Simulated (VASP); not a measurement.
Wanted: the native input for a VASP 6.6.1 run.

```
Task                   : single point
Functional             : PBE
Potentials or basis    : VASP PAW PBE potentials, release 64 (Ba_sv, N)
Cutoff                 : 520 eV
k mesh                 : 4 × 4 × 4
Occupations            : gaussian, width 0.1 eV
Spin                   : no spin polarisation
Dipole correction      : no
Further INCAR settings : ALGO = Normal; EDIFF = 1e-06; NBANDS = 29
```

The structure of BaN2 lies in POSCAR:

```
BaN2
1.0
    3.5866530000     -2.2264830000      0.0000000000
    3.5866530000      2.2264830000      0.0000000000
   -1.9063260000      0.0000000000      7.0602610000
Ba N
2 4
Direct
    0.2040710000      0.7959290000      0.7500000000
    0.7959290000      0.2040710000      0.2500000000
    0.4439260000      0.1500110000      0.5452040000
    0.8499890000      0.5560740000      0.9547960000
    0.1500110000      0.4439260000      0.0452040000
    0.5560740000      0.8499890000      0.4547960000
```

The cell comes from a database or a generator and needn't be the stable form of this composition.

The input as run:

INCAR

```
SYSTEM = BaN2
PREC = Accurate
ENCUT = 520
EDIFF = 1E-6
ISMEAR = 0
SIGMA = 0.1
LREAL = .FALSE.
LASPH = .TRUE.
NELM = 100
ALGO = Normal
ISIF = 2
LWAVE = .FALSE.
LCHARG = .FALSE.
GGA = PE
NBANDS = 29
```

KPOINTS

```
regular mesh
0
G
  4 4 4
  0 0 0
```

Potentials or basis: VASP PAW PBE potentials, release 64 (Ba_sv, N).

Launch:

```bash
$ cat potpaw_PBE.64/Ba_sv/POTCAR potpaw_PBE.64/N/POTCAR > POTCAR
$ mpirun -np 1 vasp_std > vasp.out
```

Results of the run:

```json
{
  "Pressure": "1.3 GPa",
  "Largest force": "0.249 eV/Å",
  "Band gap on the k mesh": "none (metal or under the smearing width)"
}
```

Caveat: the k mesh is coarse (spacing up to 0.42 Å⁻¹), so the values aren't converged; the standard files for N, O and F lose accuracy on very short bonds.

It took 61 s on 1 thread of Intel(R) Xeon(R) Platinum 8488C (Sapphire Rapids), on a shared host, peak memory 0.25 GiB.
